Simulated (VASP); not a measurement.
A run of VASP 6.6.1 is set up as follows.

INCAR

```
PREC = Accurate ; ENCUT = 520
EDIFF = 1E-6 ; ISMEAR = 0
SIGMA = 0.1 ; LREAL = F
LASPH = T ; NELM = 100
ALGO = Fast ; ISIF = 2
LWAVE = F ; LCHARG = F
GGA = PE ; NBANDS = 18
```

Contents of KPOINTS:

```
Automatic mesh
0
Gamma
  12 12 12
```

Contents of POSCAR:

```
HfZn
1.0
    3.3476156612      0.1310041936      0.1310041936
    0.1310041936      3.3476156612     -0.1310041936
    0.1310041936     -0.1310041936      3.3476156612
Hf Zn
1 1
Direct
    0.5000000000      0.5000000000      0.5000000000
    0.0000000000      0.0000000000      0.0000000000
```

Potentials or basis: VASP PAW PBE potentials, release 64 (Hf_pv, Zn).

Run with:

```console
$ cat potpaw_PBE.64/Hf_pv/POTCAR potpaw_PBE.64/Zn/POTCAR > POTCAR
$ mpirun -np 1 vasp_std > vasp.out
```

Q: Estimate the band gap on the k mesh.

A: None (metal or under the smearing width).

Q: Predict the pressure.

A: -2.3 GPa.

Stress tensor (GPa, compression positive):
```
-2.32 -7.77 -7.77
-7.77 -2.32  7.77
-7.77  7.77 -2.32
```

The run has no spin-orbit coupling, so splittings on Hf are missing.

The PBE single point behind this (2 atoms in its input) needed 2.2 min on one MPI rank of Intel Xeon Platinum 8259CL (Skylake/Cascade Lake). The host was shared with other jobs, which can slow a run.
